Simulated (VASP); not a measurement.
# HfRu (Pm-3m) in VASP: further runs

One crystal, HfRu, is run at these levels: PBEsol; tasks: single point.

Program: VASP 6.6.1. These are calculated values, not measurements. Logs are shortened: lines on timing, memory, paths and dates and some standing lists are left out, and cuts for length are marked.

**1. The cell of the first run**

It takes space group Pm-3m (No. 221, cubic). Conventional cell: a = 3.143 Å, b = 3.143 Å, c = 3.143 Å, α = 90.00°, β = 90.00°, γ = 90.00°. Hf (site symmetry m-3m) has 8 Ru at 2.72 Å as nearest neighbours. Around Ru (site symmetry m-3m) lie 8 Hf at 2.72 Å.

**2. Single point, PBEsol (cell relaxed at 15 GPa)**

INCAR

```
SYSTEM = HfRu
PREC     = Accurate       ! precision mode
ENCUT    = 520            ! plane-wave cutoff, eV
EDIFF    = 1E-6           ! SCF threshold, eV
ISMEAR   = -1             ! smearing method
SIGMA    = 0.1            ! smearing width, eV
LREAL    = .False.        ! projectors in reciprocal space
LASPH    = .True.         ! aspherical terms in the spheres
NELM     = 80             ! most SCF steps
ALGO     = Normal         ! electronic algorithm
ISIF     = 2              ! what is computed and relaxed
LWAVE    = .False.        ! write WAVECAR
LCHARG   = .True.         ! write CHGCAR
GGA      = PS             ! functional
LELF     = .True.         ! ELF
LVHAR    = .True.       
NBANDS   = 19             ! bands
```

KPOINTS

```
regular mesh
0
Gamma
  14 14 14
  0 0 0
```

POSCAR

```
HfRu
1.0
    3.1431292140      0.0000000000      0.0000000000
    0.0000000000      3.1431292140      0.0000000000
    0.0000000000      0.0000000000      3.1431292140
Hf Ru
1 1
Direct
    0.0000000000      0.0000000000      0.0000000000
    0.5000000000      0.5000000000      0.5000000000
```

Potentials or basis: VASP PAW PBE potentials, release 64 (Hf_pv, Ru_pv).

On the command line:

```sh
cat potpaw_PBE.64/Hf_pv/POTCAR potpaw_PBE.64/Ru_pv/POTCAR > POTCAR
mpirun -np 1 vasp_std > vasp.out
```

OUTCAR:

```text
SYSTEM = HfRu
   PREC = Accurate
   ENCUT = 520
   EDIFF = 1E-6
   ISMEAR = -1
   LREAL = .False.
   LASPH = .True.
   NELM = 80
   ISIF = 2
   GGA = PS

 ion  position               nearest neighbor table
   1  0.000  0.000  0.000-   2 2.72   2 2.72   2 2.72   2 2.72   2 2.72   2 2.72   2 2.72   2 2.72

   2  0.500  0.500  0.500-   1 2.72   1 2.72   1 2.72   1 2.72   1 2.72   1 2.72   1 2.72   1 2.72

  LATTYP: Found a simple cubic cell.
 ALAT       =     3.1431292140

  Lattice vectors:

 A1 = (   3.1431292140,   0.0000000000,   0.0000000000)
 A2 = (   0.0000000000,   3.1431292140,   0.0000000000)
 A3 = (   0.0000000000,   0.0000000000,   3.1431292140)

Analysis of symmetry for initial positions (statically):
=====================================================================
 Subroutine PRICEL returns:
 Original cell was already a primitive cell.

 Routine SETGRP: Setting up the symmetry group for a
 simple cubic supercell.

 Subroutine GETGRP returns: Found 48 space group operations
 (whereof 48 operations were pure point group operations)
 out of a pool of 48 trial point group operations.

The static configuration has the point symmetry O_h .

Analysis of symmetry for dynamics (positions and initial velocities):
=====================================================================
 Subroutine PRICEL returns:
 Original cell was already a primitive cell.

 Routine SETGRP: Setting up the symmetry group for a
 simple cubic supercell.

 Subroutine GETGRP returns: Found 48 space group operations
 (whereof 48 operations were pure point group operations)
 out of a pool of 48 trial point group operations.

The dynamic configuration has the point symmetry O_h .

 Subroutine INISYM returns: Found 48 space group operations
 (whereof 48 operations are pure point group operations),
 and found     1 'primitive' translations

----------------------------------------------------------------------------------------

                                     Primitive cell

  volume of cell :      31.0518

  direct lattice vectors                    reciprocal lattice vectors
     3.143129214  0.000000000  0.000000000     0.318154276  0.000000000  0.000000000
     0.000000000  3.143129214  0.000000000     0.000000000  0.318154276  0.000000000
     0.000000000  0.000000000  3.143129214     0.000000000  0.000000000  0.318154276

  length of vectors
     3.143129214  3.143129214  3.143129214     0.318154276  0.318154276  0.318154276

  position of ions in fractional coordinates (direct lattice)
     0.000000000  0.000000000  0.000000000
     0.500000000  0.500000000  0.500000000

  ion indices of the primitive-cell ions
   primitive index   ion index
                 1           1
                 2           2

----------------------------------------------------------------------------------------

 KPOINTS: regular mesh

Automatic generation of k-mesh.
 Grid dimensions read from file:
 generate k-points for:   14   14   14

 Generating k-lattice:

  Cartesian coordinates                     Fractional coordinates (reciprocal lattice)
     0.022725305  0.000000000  0.000000000     0.071428571  0.000000000  0.000000000
     0.000000000  0.022725305  0.000000000     0.000000000  0.071428571  0.000000000
     0.000000000  0.000000000  0.022725305     0.000000000  0.000000000  0.071428571

  Length of vectors
     0.022725305  0.022725305  0.022725305

  Shift w.r.t. Gamma in fractional coordinates (k-lattice)
     0.000000000  0.000000000  0.000000000

 Subroutine IBZKPT returns following result:
 ===========================================

 Found    120 irreducible k-points:

 Following reciprocal coordinates:
            Coordinates               Weight
  0.000000  0.000000  0.000000      1.000000
  0.071429  0.000000  0.000000      6.000000
  0.142857  0.000000  0.000000      6.000000
  0.214286  0.000000  0.000000      6.000000
  0.285714  0.000000  0.000000      6.000000
  0.357143  0.000000  0.000000      6.000000
[... 16 lines left out ...]
  0.285714  0.214286  0.000000     24.000000
  0.357143  0.214286  0.000000     24.000000
 [... further k-points ...]
   k-points           NKPTS =    120   k-points in BZ     NKDIM =    120   number of bands    NBANDS=     19
   number of dos      NEDOS =    301   number of ions     NIONS =      2
   total plane-waves  NPLWV =  13824
   dimension x,y,z NGX =    24 NGY =   24 NGZ =   24
   dimension x,y,z NGXF=    48 NGYF=   48 NGZF=   48
   ions per type =               1   1
   NGX,Y,Z   is equivalent  to a cutoff of  12.69, 12.69, 12.69 a.u.
   NGXF,Y,Z  is equivalent  to a cutoff of  25.39, 25.39, 25.39 a.u.
 SYSTEM =  HfRu
   PREC   = accura    normal or accurate (medium, high low for compatibility)
   ISTART =      0    job   : 0-new  1-cont  2-samecut
   ICHARG =      2    charge: 1-file 2-atom 10-const
   ISPIN  =      1    spin polarized calculation?
   LNONCOLLINEAR =      F non collinear calculations
[... 43 lines left out ...]

 Free energy of the ion-electron system (eV)
  ---------------------------------------------------
  ext. energy  EPLUGINS =         0.00000000
  ---------------------------------------------------
  free energy    TOTEN  =       -22.18401156 eV

  energy without entropy =      -22.16790181  energy(sigma->0) =      -22.17595668

 E-fermi :   9.4187     XC(G=0): -13.3152

 val. band max:        9.3836169078   @ k =   0.5000   0.5000   0.2143
 cond. band min:       9.4348041182   @ k =   0.4286   0.1429   0.0000
 fundamental gap:      0.0511872105
 Fermi energy:         9.4186829803

 k-point     1 :       0.0000    0.0000    0.0000
  band No.  band energies     occupation
      1     -33.2637      2.00000
      2     -33.2637      2.00000
      3     -33.2637      2.00000
      4     -20.7756      2.00000
      5     -20.7756      2.00000
      6     -20.7756      2.00000
[... 11 lines left out ...]
     18      18.5251      0.00000
     19      18.5251      0.00000

 k-point     2 :       0.0714    0.0000    0.0000
  band No.  band energies     occupation
      1     -33.2692      2.00000
      2     -33.2627      2.00000
      3     -33.2627      2.00000
      4     -20.8041      2.00000
      5     -20.7753      2.00000
      6     -20.7753      2.00000
[... 11 lines left out ...]
     18      18.1704      0.00000
     19      19.2112      0.00000

 k-point     3 :       0.1429    0.0000    0.0000
  band No.  band energies     occupation
      1     -33.2846      2.00000
      2     -33.2602      2.00000
      3     -33.2602      2.00000
      4     -20.8830      2.00000
      5     -20.7743      2.00000
      6     -20.7743      2.00000
[... 11 lines left out ...]
     18      17.3228      0.00000
     19      20.2990      0.00000

 k-point     4 :       0.2143    0.0000    0.0000
  band No.  band energies     occupation
      1     -33.3069      2.00000
      2     -33.2565      2.00000
      3     -33.2565      2.00000
      4     -20.9952      2.00000
      5     -20.7729      2.00000
      6     -20.7729      2.00000
[... 11 lines left out ...]
     18      16.3946      0.00000
     19      20.2986      0.00000

 k-point     5 :       0.2857    0.0000    0.0000
  band No.  band energies     occupation
      1     -33.3314      2.00000
      2     -33.2525      2.00000
      3     -33.2525      2.00000
      4     -21.1171      2.00000
      5     -20.7714      2.00000
      6     -20.7714      2.00000
[... 11 lines left out ...]
     18      15.7898      0.00000
     19      20.2986      0.00000
[... 334 lines left out ...]
      2     -33.2718      2.00000
      3     -33.2430      2.00000
      4     -21.2985      2.00000
      5     -20.8507      2.00000
      6     -20.7582      2.00000
[... 11 lines left out ...]
     18      16.2837      0.00000
     19      20.2976      0.00000

 k-point    22 :       0.2143    0.2143    0.0000
  band No.  band energies     occupation
      1     -33.3105      2.00000
      2     -33.2977      2.00000
      3     -33.2503      2.00000
      4     -21.0017      2.00000
      5     -20.9426      2.00000
      6     -20.7628      2.00000
[... 11 lines left out ...]
     18      17.9019      0.00000
     19      20.3073      0.00000

 k-point    23 :       0.2857    0.2143    0.0000
  band No.  band energies     occupation
      1     -33.3325      2.00000
      2     -33.3011      2.00000
      3     -33.2467      2.00000
      4     -21.0896      2.00000
      5     -20.9525      2.00000
      6     -20.7570      2.00000
[... 11 lines left out ...]
     18      17.3063      0.00000
     19      20.2962      0.00000

 k-point    24 :       0.3571    0.2143    0.0000
  band No.  band energies     occupation
      1     -33.3558      2.00000
      2     -33.3006      2.00000
      3     -33.2435      2.00000
      4     -21.1833      2.00000
      5     -20.9451      2.00000
      6     -20.7518      2.00000
[... 11 lines left out ...]
     18      16.6821      0.00000
     19      20.3017      0.00000

 [... further k-points ...]

------------------------ aborting loop because EDIFF is reached ----------------------------------------

  FORCE on cell =-STRESS in cart. coord.  units (eV):
  Direction    XX          YY          ZZ          XY          YZ          ZX
  --------------------------------------------------------------------------------------
  -------------------------------------------------------------------------------------
  Total        2.6664201      2.6664201      2.6664201     -0.0000000      0.0000000     -0.0000000
  in kB      137.5790956    137.5790956    137.5790956     -0.0000000      0.0000000     -0.0000000
  external PRESSURE =     137.5790956 kB  Pullay stress =       0.0000000 kB

 VOLUME and BASIS-vectors are now :
 -----------------------------------------------------------------------------
  energy-cutoff  :      520.00
  volume of cell :       31.05
      direct lattice vectors                 reciprocal lattice vectors
     3.143129214  0.000000000  0.000000000     0.318154276  0.000000000  0.000000000
     0.000000000  3.143129214  0.000000000     0.000000000  0.318154276  0.000000000
     0.000000000  0.000000000  3.143129214     0.000000000  0.000000000  0.318154276

 POSITION                                       TOTAL-FORCE (eV/Angst)
 -----------------------------------------------------------------------------------
      0.00000      0.00000      0.00000         0.000000      0.000000      0.000000
      1.57156      1.57156      1.57156         0.000000      0.000000      0.000000
 -----------------------------------------------------------------------------------
    total drift:                                0.000000     -0.000000     -0.000000

  FREE ENERGIE OF THE ION-ELECTRON SYSTEM (eV)
  ---------------------------------------------------
  free  energy   TOTEN  =       -22.1840115584 eV

  energy  without entropy=      -22.1679018099  energy(sigma->0) =      -22.17595668
```

Run time: 29 s. Hardware: 1 thread of Intel Xeon 6975P-C, shared host; peak memory 0.19 GiB.

Results:

| Quantity | Value |
| --- | --- |
| Free energy | -22.1840 eV |
| Pressure | 13.8 GPa |
| Band gap on the k mesh | none (metal or under the smearing width) |

Caveat: the PAW data sets were made with another functional, which shifts forces and pressure a little.

**3. Single point, PBEsol (cell relaxed at 10 GPa)**

INCAR

```
SYSTEM = HfRu
PREC = Accurate ; ENCUT = 520
EDIFF = 1E-7 ; ISMEAR = -1
SIGMA = 0.1 ; LREAL = .False.
LASPH = .True. ; NELM = 60
ALGO = Normal ; ISIF = 2
LWAVE = .False. ; LCHARG = .True.
GGA = PS ; LELF = .True.
LVHAR = .True. ; NBANDS = 19
```

KPOINTS

```
Automatic mesh
0
Gamma
  14 14 14
  0 0 0
```

POSCAR

```
HfRu
1.0
    3.1631752312      0.0000000000      0.0000000000
    0.0000000000      3.1631752312      0.0000000000
    0.0000000000      0.0000000000      3.1631752312
Hf Ru
1 1
Direct
    0.0000000000      0.0000000000      0.0000000000
    0.5000000000      0.5000000000      0.5000000000
```

Potentials or basis: VASP PAW PBE potentials, release 64 (Hf_pv, Ru_pv).

On the command line:

```sh
cat potpaw_PBE.64/Hf_pv/POTCAR potpaw_PBE.64/Ru_pv/POTCAR > POTCAR
mpirun -np 1 vasp_std > vasp.out
```

Wall time 30 s (1 thread of Intel Xeon 6975P-C, shared host); peak memory 0.2 GiB.

The run converged. Its results:

| Property | Result |
| --- | --- |
| Free energy | -22.2262 eV |
| Pressure | 8.8 GPa |
| Band gap on the k mesh | none (metal or under the smearing width) |

Levels at points of the mesh, in eV from the Fermi level:
| k point | band 8 | band 9 | band 10 | band 11 | band 12 | band 13 | band 14 | band 15 | band 16 | band 17 |
| --- | --- | --- | --- | --- | --- | --- | --- | --- | --- | --- |
| (0.00, 0.00, 0.00) | -5.42 | -5.42 | -1.77 | -1.77 | -1.77 | 2.21 | 2.21 | 6.11 | 6.11 | 6.11 |
| (0.50, 0.00, 0.00) | -4.05 | -3.61 | -1.90 | -1.90 | -1.15 | -0.98 | 1.35 | 1.49 | 1.49 | 4.38 |
| (0.50, 0.50, 0.00) | -5.43 | -3.45 | -3.45 | 0.04 | 0.82 | 1.45 | 1.45 | 3.03 | 6.11 | 6.11 |
| (0.50, 0.50, 0.50) | -3.12 | -3.12 | -1.99 | -1.99 | -1.99 | 0.12 | 0.12 | 6.74 | 6.74 | 7.39 |

Caveat: the PAW data sets were made with another functional, which shifts forces and pressure a little. The run has no spin-orbit coupling, so splittings on Hf are missing.

**4. Single point, PBEsol (cell relaxed at 7 GPa)**

INCAR

```
SYSTEM = HfRu
PREC = Accurate
ENCUT = 520
EDIFF = 1E-6
ISMEAR = -1
SIGMA = 0.1
LREAL = .False.
LASPH = .True.
NELM = 100
ALGO = Normal
ISIF = 2
LWAVE = .False.
LCHARG = .False.
GGA = PS
NBANDS = 19
```

KPOINTS is that of step 3.

POSCAR

```
HfRu
1.0
    3.1759196568      0.0000000000      0.0000000000
    0.0000000000      3.1759196568      0.0000000000
    0.0000000000      0.0000000000      3.1759196568
Hf Ru
1 1
Direct
    0.0000000000      0.0000000000      0.0000000000
    0.5000000000      0.5000000000      0.5000000000
```

On the command line:

```sh
cat potpaw_PBE.64/Hf_pv/POTCAR potpaw_PBE.64/Ru_pv/POTCAR > POTCAR
mpirun -np 1 vasp_std > vasp.out
```

Run time: 28 s. Hardware: 1 thread of Intel Xeon 6975P-C, shared host; peak memory 0.2 GiB.

The run converged. Its results:

```yaml
Free_energy: -22.2439 eV
Pressure: 5.8 GPa
Band_gap_on_the_k_mesh: none (metal or under the smearing width)
```

Levels at points of the mesh, in eV from the Fermi level:
| k point | band 9 | band 10 | band 11 | band 12 | band 13 | band 14 | band 15 | band 16 |
| --- | --- | --- | --- | --- | --- | --- | --- | --- |
| (0.00, 0.00, 0.00) | -5.32 | -1.74 | -1.74 | -1.74 | 2.19 | 2.19 | 6.03 | 6.03 |
| (0.50, 0.00, 0.00) | -3.54 | -1.87 | -1.87 | -1.10 | -0.97 | 1.31 | 1.49 | 1.49 |
| (0.50, 0.50, 0.00) | -3.39 | -3.39 | 0.04 | 0.80 | 1.41 | 1.41 | 3.00 | 6.02 |
| (0.50, 0.50, 0.50) | -3.09 | -1.96 | -1.96 | -1.96 | 0.12 | 0.12 | 6.66 | 6.66 |

Caveat: the PAW data sets were made with another functional, which shifts forces and pressure a little.

**5. Single point, PBEsol (cell relaxed at 4 GPa)**

INCAR

```
SYSTEM = HfRu
PREC     = Accurate       ! precision mode
ENCUT    = 520            ! plane-wave cutoff, eV
EDIFF    = 1E-6           ! SCF threshold, eV
ISMEAR   = -1             ! smearing method
SIGMA    = 0.1            ! smearing width, eV
LREAL    = .False.        ! projectors in reciprocal space
LASPH    = .True.         ! aspherical terms in the spheres
NELM     = 100            ! most SCF steps
ALGO     = Normal         ! electronic algorithm
ISIF     = 2              ! what is computed and relaxed
LWAVE    = .False.        ! write WAVECAR
LCHARG   = .False.        ! write CHGCAR
GGA      = PS             ! functional
NBANDS   = 19             ! bands
```

KPOINTS

```
regular mesh
0
Gamma
  14 14 14
  0 0 0
```

POSCAR

```
HfRu
1.0
    3.1893881636      0.0000000000      0.0000000000
    0.0000000000      3.1893881636      0.0000000000
    0.0000000000      0.0000000000      3.1893881636
Hf Ru
1 1
Direct
    0.0000000000      0.0000000000      0.0000000000
    0.5000000000      0.5000000000      0.5000000000
```

On the command line:

```sh
cat potpaw_PBE.64/Hf_pv/POTCAR potpaw_PBE.64/Ru_pv/POTCAR > POTCAR
mpirun -np 1 vasp_std > vasp.out
```

Wall time 40 s (1 thread of Intel Xeon 6975P-C, shared host); peak memory 0.2 GiB.

The run converged. Its results:

| Quantity | Value |
| --- | --- |
| Free energy | -22.2551 eV |
| Pressure | 2.9 GPa |
| Band gap on the k mesh | none (metal or under the smearing width) |

Levels at points of the mesh, in eV from the Fermi level:
```csv
k point,band 9,band 10,band 11,band 12,band 13,band 14,band 15,band 16
"(0.00, 0.00, 0.00)",-5.23,-1.71,-1.71,-1.71,2.16,2.16,5.94,5.94
"(0.50, 0.00, 0.00)",-3.47,-1.85,-1.85,-1.06,-0.95,1.27,1.49,1.49
"(0.50, 0.50, 0.00)",-3.33,-3.33,0.03,0.78,1.36,1.36,2.96,5.93
"(0.50, 0.50, 0.50)",-3.06,-1.93,-1.93,-1.93,0.11,0.11,6.56,6.56
```

Caveat: the PAW data sets were made with another functional, which shifts forces and pressure a little.

**6. Single point, PBEsol (cell relaxed at 1 GPa)**

INCAR

```
SYSTEM = HfRu
PREC     = Accurate       ! precision mode
ENCUT    = 520            ! plane-wave cutoff, eV
EDIFF    = 1E-6           ! SCF threshold, eV
ISMEAR   = -1             ! smearing method
SIGMA    = 0.1            ! smearing width, eV
LREAL    = .FALSE.        ! projectors in reciprocal space
LASPH    = .TRUE.         ! aspherical terms in the spheres
NELM     = 80             ! most SCF steps
ALGO     = Normal         ! electronic algorithm
ISIF     = 2              ! what is computed and relaxed
LWAVE    = .FALSE.        ! write WAVECAR
LCHARG   = .FALSE.        ! write CHGCAR
GGA      = PS             ! functional
NBANDS   = 19             ! bands
```

KPOINTS

```
regular mesh
0
G
  14 14 14
  0 0 0
```

POSCAR

```
HfRu
1.0
    3.2038635125      0.0000000000      0.0000000000
    0.0000000000      3.2038635125      0.0000000000
    0.0000000000      0.0000000000      3.2038635125
Hf Ru
1 1
Direct
    0.0000000000      0.0000000000      0.0000000000
    0.5000000000      0.5000000000      0.5000000000
```

Potentials or basis: VASP PAW PBE potentials, release 64 (Hf_pv, Ru_pv).

On the command line:

```sh
cat potpaw_PBE.64/Hf_pv/POTCAR potpaw_PBE.64/Ru_pv/POTCAR > POTCAR
mpirun -np 1 vasp_std > vasp.out
```

Wall time 33 s (1 thread of Intel Xeon 6975P-C, shared host); peak memory 0.2 GiB.

The run converged. Its results:

```yaml
Free_energy: -22.2591 eV
Pressure: -0.1 GPa
Band_gap_on_the_k_mesh: none (metal or under the smearing width)
```

Levels at points of the mesh, in eV from the Fermi level:
| k point | band 10 | band 11 | band 12 | band 13 | band 14 | band 15 |
| --- | --- | --- | --- | --- | --- | --- |
| (0.00, 0.00, 0.00) | -1.68 | -1.68 | -1.68 | 2.14 | 2.14 | 5.85 |
| (0.50, 0.00, 0.00) | -1.82 | -1.82 | -1.01 | -0.93 | 1.22 | 1.48 |
| (0.50, 0.50, 0.00) | -3.27 | 0.03 | 0.76 | 1.31 | 1.31 | 2.92 |
| (0.50, 0.50, 0.50) | -1.89 | -1.89 | -1.89 | 0.10 | 0.10 | 6.47 |

Caveat: the PAW data sets were made with another functional, which shifts forces and pressure a little.

**7. Overview**

| cell | gap on the mesh (eV) | pressure (GPa) |
| --- | --- | --- |
| cell relaxed at 15 GPa | none | 13.8 |
| cell relaxed at 10 GPa | none | 8.8 |
| cell relaxed at 7 GPa | none | 5.8 |
| cell relaxed at 4 GPa | none | 2.9 |
| cell relaxed at 1 GPa | none | -0.1 |

Alike in all rows: task single point; level PBEsol; potentials or basis VASP PAW PBE potentials, release 64 (Hf_pv, Ru_pv); no spin polarisation; k mesh 14 × 14 × 14; cutoff (eV) 520; smearing fermi-dirac 0.1 eV.

Caveats: the PAW data sets were made with another functional, which shifts forces and pressure a little.

Total energies depend on the potentials used, so only differences within one code and one set of settings carry meaning.
